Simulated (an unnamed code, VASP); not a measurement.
**GaS: VASP beside the unnamed code**

Aim: how closely do two programs agree when they are given the same cell, functional and k mesh? The cell is taken from a series of runs on this material, whose earlier steps may have relaxed, scaled, displaced or heated it; both programs get it as it stands.

Method: plane waves, with VASP 6.6.1 beside it; PBE, in the unnamed code.

## Step 1: The starting structure

The structure is hexagonal, space group P6_3/mmc (No. 194). Conventional cell: a = 3.592 Å, b = 3.592 Å, c = 15.441 Å, α = 90.00°, β = 90.00°, γ = 120.00°. Nearest to Ga lie 3 S at 2.34 Å and 1 Ga at 2.45 Å. Nearest to S lie 3 Ga at 2.34 Å. Farther neighbours and most contacts between anions are not listed.

## Step 2: VASP: G0W0 gap, PBE

Quasiparticle shifts depend on high empty states and on the cores, so they are the hardest test of two PAW sets.

Lines of VASP's logs that name or quote its potential files are left out.

The run reads the wave functions of an earlier VASP run, which isn't shown here.

INCAR

```
SYSTEM = GaS
PREC = Accurate
ENCUT = 430
ISMEAR = 0
SIGMA = 0.01
LREAL = .FALSE.
GGA = PE
NBANDS = 640
ALGO = EVGW0
NELMGW = 1
ENCUTGW = 132
NOMEGA = 64
PRECFOCK = Fast
NBANDSGW = 48
LWAVE = .FALSE.
LCHARG = .FALSE.
```

POSCAR

```
GaS
1.0
    3.5918165032      0.0000000000      0.0000000000
   -1.7959082516      3.1106043375      0.0000000000
    0.0000000000      0.0000000000     15.4410591402
Ga S
4 4
Direct
    0.3333333333      0.6666666667      0.1707335621
    0.6666666667      0.3333333333      0.6707335621
    0.3333333333      0.6666666667      0.3292664379
    0.6666666667      0.3333333333      0.8292664379
    0.3333333333      0.6666666667      0.6003282895
    0.6666666667      0.3333333333      0.1003282895
    0.3333333333      0.6666666667      0.8996717105
    0.6666666667      0.3333333333      0.3996717105
```

KPOINTS

```
Automatic mesh
0
Gamma
6 6 2
0 0 0
```

PAW data sets: Ga_d_GW and S_GW (PBE family, release 64).

Command:

```bash
$ mpirun -np 16 vasp_std
```

Numbers of over 12 decimals in the logs are rounded to 6 here.

What it wrote:

```text
[banner, memory and clock lines left out]
running   16 mpi-ranks, on    1 nodes
 distrk:  each k-point on   16 cores,    1 groups
 distr:  one band on    1 cores,   16 groups

 POSCAR found type information on POSCAR GaS
 POSCAR found :  2 types and       8 ions
|                                                                             |
|           W    W    AA    RRRRR   N    N  II  N    N   GGGG   !!!           |
|           W    W   A  A   R    R  NN   N  II  NN   N  G    G  !!!           |
|           W    W  A    A  R    R  N N  N  II  N N  N  G       !!!           |
|           W WW W  AAAAAA  RRRRR   N  N N  II  N  N N  G  GGG   !            |
|           WW  WW  A    A  R   R   N   NN  II  N   NN  G    G                |
|           W    W  A    A  R    R  N    N  II  N    N   GGGG   !!!           |
|                                                                             |
|     For optimal performance we recommend to set                             |
|       NCORE = 2 up to number-of-cores-per-socket                            |
|     NCORE specifies how many cores store one orbital (NPAR=cpu/NCORE).      |
|     This setting can greatly improve the performance of VASP for DFT.       |
|     The default, NCORE=1 might be grossly inefficient on modern             |
|     multi-core architectures or massively parallel machines. Do your        |
|     Unfortunately you need to use the default for GW and RPA                |
|     calculations (for HF NCORE is supported but not extensively tested      |
|     yet).                                                                   |
|                                                                             |

|                                                                             |
|           W    W    AA    RRRRR   N    N  II  N    N   GGGG   !!!           |
|           W    W   A  A   R    R  NN   N  II  NN   N  G    G  !!!           |
|           W    W  A    A  R    R  N N  N  II  N N  N  G       !!!           |
|           W WW W  AAAAAA  RRRRR   N  N N  II  N  N N  G  GGG   !            |
|           WW  WW  A    A  R   R   N   NN  II  N   NN  G    G                |
|           W    W  A    A  R    R  N    N  II  N    N   GGGG   !!!           |
|                                                                             |
|     The default for ENCUTGWSOFT is different in this version of VASP.       |
|     please manually set ENCUTGWSOFT =132 in the INCAR file.                 |
|                                                                             |

 LDA part: xc-table for (Slater+PW92), standard interpolation
 found WAVECAR, reading the header
 POSCAR, INCAR and KPOINTS ok, starting setup
 FFT: planning ... GRIDC
 FFT: planning ... GRID_SOFT
 FFT: planning ... GRID
 reading WAVECAR
 the WAVECAR file was read successfully
 initial charge from wavefunction

 The Fermi energy was updated, please check that it is located mid-gap
 values below the HOMO (VB) or above the LUMO (CB) will cause erroneous energies
 E-fermi :   4.6570

 calculate exact exchange contribution
 the WAVEDER file was read successfully
energies w=
    0.000    0.000    0.445    0.000    0.889    0.000    1.331    0.000
    1.770    0.000    2.205    0.000    2.636    0.000    3.062    0.000
    3.482    0.000    3.897    0.000    4.306    0.000    4.709    0.000
    5.107    0.000    5.500    0.000    5.888    0.000    6.271    0.000
    6.650    0.000    7.026    0.000    7.398    0.000    7.769    0.000
    8.139    0.000    8.508    0.000    8.877    0.000    9.247    0.000
    9.619    0.000    9.994    0.000   10.373    0.000   10.757    0.000
   11.147    0.000   11.545    0.000   11.952    0.000   12.369    0.000
   12.799    0.000   13.242    0.000   13.701    0.000   14.179    0.000
   14.677    0.000   15.199    0.000   15.748    0.000   16.327    0.000
   16.943    0.000   17.598    0.000   18.300    0.000   19.055    0.000
   19.873    0.000   20.763    0.000   21.737    0.000   22.811    0.000
   24.003    0.000   25.336    0.000   26.839    0.000   28.551    0.000
   30.520    0.000   32.811    0.000   35.512    0.000   38.747    0.000
   42.689    0.000   47.601    0.000   53.887    0.000   62.208    0.000
   73.729    0.000   90.709    0.000  118.168    0.000  169.999    0.000
 responsefunction array rank=     624
 LDA part: xc-table for (Slater+PW92), standard interpolation

 allocating   4 responsefunctions rank=   624
 shmem allocating  64 responsefunctions rank=   624
 response function shared by NCSHMEM nodes    1
 Doing            4  frequencies on each core in blocks of           64
NQ=   1    0.0000    0.0000    0.0000,
|.........|.........|.........|.........|.........|.........|.........|.........
 performed       4154000 updates of chi_q(r,r)
 total number of BLAS operations      12407.11 Gflops
NQ=   2    0.1667    0.0000    0.0000,
|.........|.........|.........|.........|.........|.........|.........|.........
 performed      11134000 updates of chi_q(r,r)
 total number of BLAS operations      32915.17 Gflops
NQ=   3    0.3333    0.0000    0.0000,
|.........|.........|.........|.........|.........|.........|.........|.........
 performed      18114000 updates of chi_q(r,r)
 total number of BLAS operations      53019.13 Gflops
NQ=   4    0.5000    0.0000    0.0000,
|.........|.........|.........|.........|.........|.........|.........|.........
 performed      23497000 updates of chi_q(r,r)
 total number of BLAS operations      68010.00 Gflops
NQ=   5    0.1667    0.1667    0.0000,
|.........|.........|.........|.........|.........|.........|.........|.........
 performed      30477000 updates of chi_q(r,r)
 total number of BLAS operations      87780.30 Gflops
NQ=   6    0.3333    0.1667    0.0000,
|.........|.........|.........|.........|.........|.........|.........|.........
 performed      38194000 updates of chi_q(r,r)
 total number of BLAS operations     108837.98 Gflops
NQ=   7    0.3333    0.3333    0.0000,
|.........|.........|.........|.........|.........|.........|.........|.........
 performed      42962000 updates of chi_q(r,r)
 total number of BLAS operations     122298.54 Gflops
NQ=   8    0.0000    0.0000    0.5000,
|.........|.........|.........|.........|.........|.........|.........|.........
 performed      47116000 updates of chi_q(r,r)
 total number of BLAS operations     134909.55 Gflops
NQ=   9    0.1667    0.0000    0.5000,
|.........|.........|.........|.........|.........|.........|.........|.........
 performed      54096000 updates of chi_q(r,r)
 total number of BLAS operations     155147.77 Gflops
NQ=  10    0.3333    0.0000    0.5000,
|.........|.........|.........|.........|.........|.........|.........|.........
 performed      61076000 updates of chi_q(r,r)
 total number of BLAS operations     174984.57 Gflops
NQ=  11    0.5000    0.0000    0.5000,
|.........|.........|.........|.........|.........|.........|.........|.........
 performed      66459000 updates of chi_q(r,r)
 total number of BLAS operations     190077.25 Gflops
NQ=  12    0.1667    0.1667    0.5000,
|.........|.........|.........|.........|.........|.........|.........|.........
 performed      73439000 updates of chi_q(r,r)
 total number of BLAS operations     210047.41 Gflops
NQ=  13    0.3333    0.1667    0.5000,
|.........|.........|.........|.........|.........|.........|.........|.........
 performed      81156000 updates of chi_q(r,r)
 total number of BLAS operations     231685.97 Gflops
NQ=  14    0.3333    0.3333    0.5000,
|.........|.........|.........|.........|.........|.........|.........|.........
 performed      85924000 updates of chi_q(r,r)
 total number of BLAS operations     244343.10 Gflops
 resolving degeneracies of screened two electron integrals

 calculate QP shifts <psi_nk| G(iteration)W_0 |psi_nk>: iteration 1
 entering main loop
```

From OUTCAR (step 2):

```text
ion  position               nearest neighbor table
   1  0.333  0.667  0.171-   6 2.34   6 2.34   6 2.34   3 2.45
   2  0.667  0.333  0.671-   5 2.34   5 2.34   5 2.34   4 2.45
   3  0.333  0.667  0.329-   8 2.34   8 2.34   8 2.34   1 2.45
   4  0.667  0.333  0.829-   7 2.34   7 2.34   7 2.34   2 2.45
   5  0.333  0.667  0.600-   2 2.34   2 2.34   2 2.34
   6  0.667  0.333  0.100-   1 2.34   1 2.34   1 2.34
   7  0.333  0.667  0.900-   4 2.34   4 2.34   4 2.34
   8  0.667  0.333  0.400-   3 2.34   3 2.34   3 2.34

  LATTYP: Found a hexagonal cell.
 ALAT       =     3.5918165032
 C/A-ratio  =     4.2989554523

 Subroutine GETGRP returns: Found 24 space group operations
 (whereof 12 operations were pure point group operations)

The static configuration has the point symmetry D_3d.
 The point group associated with its full space group is D_6h.

 Found     14 irreducible k-points:

   k-points           NKPTS =     14   k-points in BZ     NKDIM =     72   number of bands    NBANDS=    640

   dimension x,y,z NGX =    24 NGY =   24 NGZ =  108
   dimension x,y,z NGXF=    48 NGYF=   48 NGZF=  216

   ENCUT  =  430.0 eV  31.60 Ry    5.62 a.u.   6.07  6.07 26.11*2*pi/ulx,y,z

   NELECT =      76.0000    total number of electrons

  energy-cutoff  :      430.00
  volume of cell :      172.52
      direct lattice vectors                 reciprocal lattice vectors
     3.591816503  0.000000000  0.000000000     0.278410659  0.160740469  0.000000000
    -1.795908252  3.110604337  0.000000000     0.000000000  0.321480938  0.000000000
     0.000000000  0.000000000 15.441059140     0.000000000  0.000000000  0.064762397

 k-points in reciprocal lattice and weights: Automatic mesh
   0.00000000  0.00000000  0.00000000       0.014
   0.16666667  0.00000000  0.00000000       0.083
   0.33333333  0.00000000  0.00000000       0.083
   0.50000000  0.00000000  0.00000000       0.042
   0.16666667  0.16666667  0.00000000       0.083
   0.33333333  0.16666667  0.00000000       0.167
   0.33333333  0.33333333  0.00000000       0.028
   0.00000000  0.00000000  0.50000000       0.014
   0.16666667  0.00000000  0.50000000       0.083
[...]
0.33333333  0.16666667  0.50000000       0.167
   0.33333333  0.33333333  0.50000000       0.028

 E-fermi :   4.6570

 QP shifts <psi_nk| G(iteration)W_0 |psi_nk>: iteration 1
 for sc-GW calculations column KS-energies equals QP-energies in previous step
 and V_xc(KS)=  KS-energies - (<T + V_ion + V_H > + <T+V_H+V_ion>^1  + <V_x>^1)
 k-point   1 :       0.0000    0.0000    0.0000
  band No.  KS-energies  QP-energies   sigma(KS)   V_xc(KS)     V^pw_x(r,r')   Z            occupation Imag(sigma)
    ...
     35       2.4297       1.6411     -12.5957     -11.5487     -14.1012       0.7532       2.0000       0.0517
     36       2.4568       1.7646     -14.7188     -13.7993     -16.4474       0.7528       2.0000       0.0518
     37       2.4568       1.7646     -14.7188     -13.7993     -16.4474       0.7528       2.0000       0.0518
     38       3.8854       3.2165     -13.8879     -13.0079     -15.0326       0.7603       2.0000       0.0414
     39       5.5138       5.9893     -11.0050     -11.6126      -7.2797       0.7826       0.0000      -0.0370
     40       6.2010       6.7153     -11.4464     -12.1111      -7.5572       0.7737       0.0000      -0.0416
     41       6.6930       7.1336     -10.3189     -10.8797      -6.2311       0.7855       0.0000      -0.0488
     42       6.9072       7.3493     -10.4498     -11.0150      -6.3245       0.7823       0.0000      -0.0493
    ...

 k-point   2 :       0.1667    0.0000    0.0000
  band No.  KS-energies  QP-energies   sigma(KS)   V_xc(KS)     V^pw_x(r,r')   Z            occupation Imag(sigma)
    ...
     35       1.9764       1.2485     -14.3940     -13.4218     -16.2337       0.7487       2.0000       0.0543
     36       2.1216       1.4050     -14.5346     -13.5796     -16.3423       0.7504       2.0000       0.0535
     37       2.8058       2.0280     -12.9296     -11.9031     -14.3135       0.7577       2.0000       0.0462
     38       3.6603       2.9707     -13.7665     -12.8584     -14.9875       0.7594       2.0000       0.0428
     39       6.6114       7.1659     -11.5282     -12.2482      -7.6048       0.7702       0.0000      -0.0423
     40       6.8741       7.4625     -11.6594     -12.4297      -7.6285       0.7637       0.0000      -0.0458
     41       6.9343       7.3005      -9.8837     -10.3522      -5.8306       0.7815       0.0000      -0.0519
     42       7.2152       7.6204     -10.0987     -10.6208      -5.9441       0.7761       0.0000      -0.0552
    ...

 k-point   3 :       0.3333    0.0000    0.0000
  band No.  KS-energies  QP-energies   sigma(KS)   V_xc(KS)     V^pw_x(r,r')   Z            occupation Imag(sigma)
    ...
     35       1.5529       0.7983     -13.7250     -12.6915     -15.9161       0.7302       2.0000       0.0690
     36       1.5562       0.8019     -14.2803     -13.2675     -16.2470       0.7448       2.0000       0.0575
     37       2.6587       1.9130     -12.9855     -11.9990     -14.3633       0.7559       2.0000       0.0467
     38       2.7590       1.9964     -13.1539     -12.1484     -14.5071       0.7583       2.0000       0.0458
     39       5.6733       5.8765      -9.4255      -9.6827      -5.7675       0.7900       0.0000      -0.0459
     40       6.1592       6.6623     -10.7322     -11.3782      -6.9391       0.7789       0.0000      -0.0421
     41       6.2149       6.4798     -10.0256     -10.3648      -6.2661       0.7810       0.0000      -0.0480
     42       6.5493       7.1042     -11.0438     -11.7613      -7.0706       0.7734       0.0000      -0.0457
    ...

 k-point   4 :       0.5000    0.0000    0.0000
  band No.  KS-energies  QP-energies   sigma(KS)   V_xc(KS)     V^pw_x(r,r')   Z            occupation Imag(sigma)
    ...
     35       1.3118       0.5426     -14.1848     -13.1496     -16.2224       0.7430       2.0000       0.0596
     36       1.5382       0.7730     -13.6112     -12.5600     -15.8275       0.7279       2.0000       0.0695
     37       1.6577       0.8499     -12.2025     -11.1277     -13.7633       0.7515       2.0000       0.0542
     38       2.2151       1.4299     -12.7480     -11.7109     -14.1341       0.7572       2.0000       0.0468
     39       5.4285       5.5904      -9.7248      -9.9303      -6.2306       0.7876       0.0000      -0.0440
     40       5.5836       6.0403     -10.3622     -10.9438      -6.7204       0.7852       0.0000      -0.0399
     41       5.9210       6.1437     -10.1136     -10.3988      -6.4819       0.7809       0.0000      -0.0460
     42       6.2550       6.7940     -10.9744     -11.6689      -7.0897       0.7761       0.0000      -0.0442
    ...

[... 4 further parts left out ...]
```

(Continued in part 2 of 2.)

[Lines on the potential files, build, host, timing and source positions are cut from VASP's logs without a mark.]

[Logs are printed without paths, hosts, clocks, repeated set-up lines and the standing remarks that a program may print on its own settings, such as how far it seeks lower states.]

[Hosts, paths, dates, database ids (printed as entryN), source tags and the programs' standing remarks are cut or masked in the printed files.]

[VASP runs that did not converge can be left out without a line of their own.]
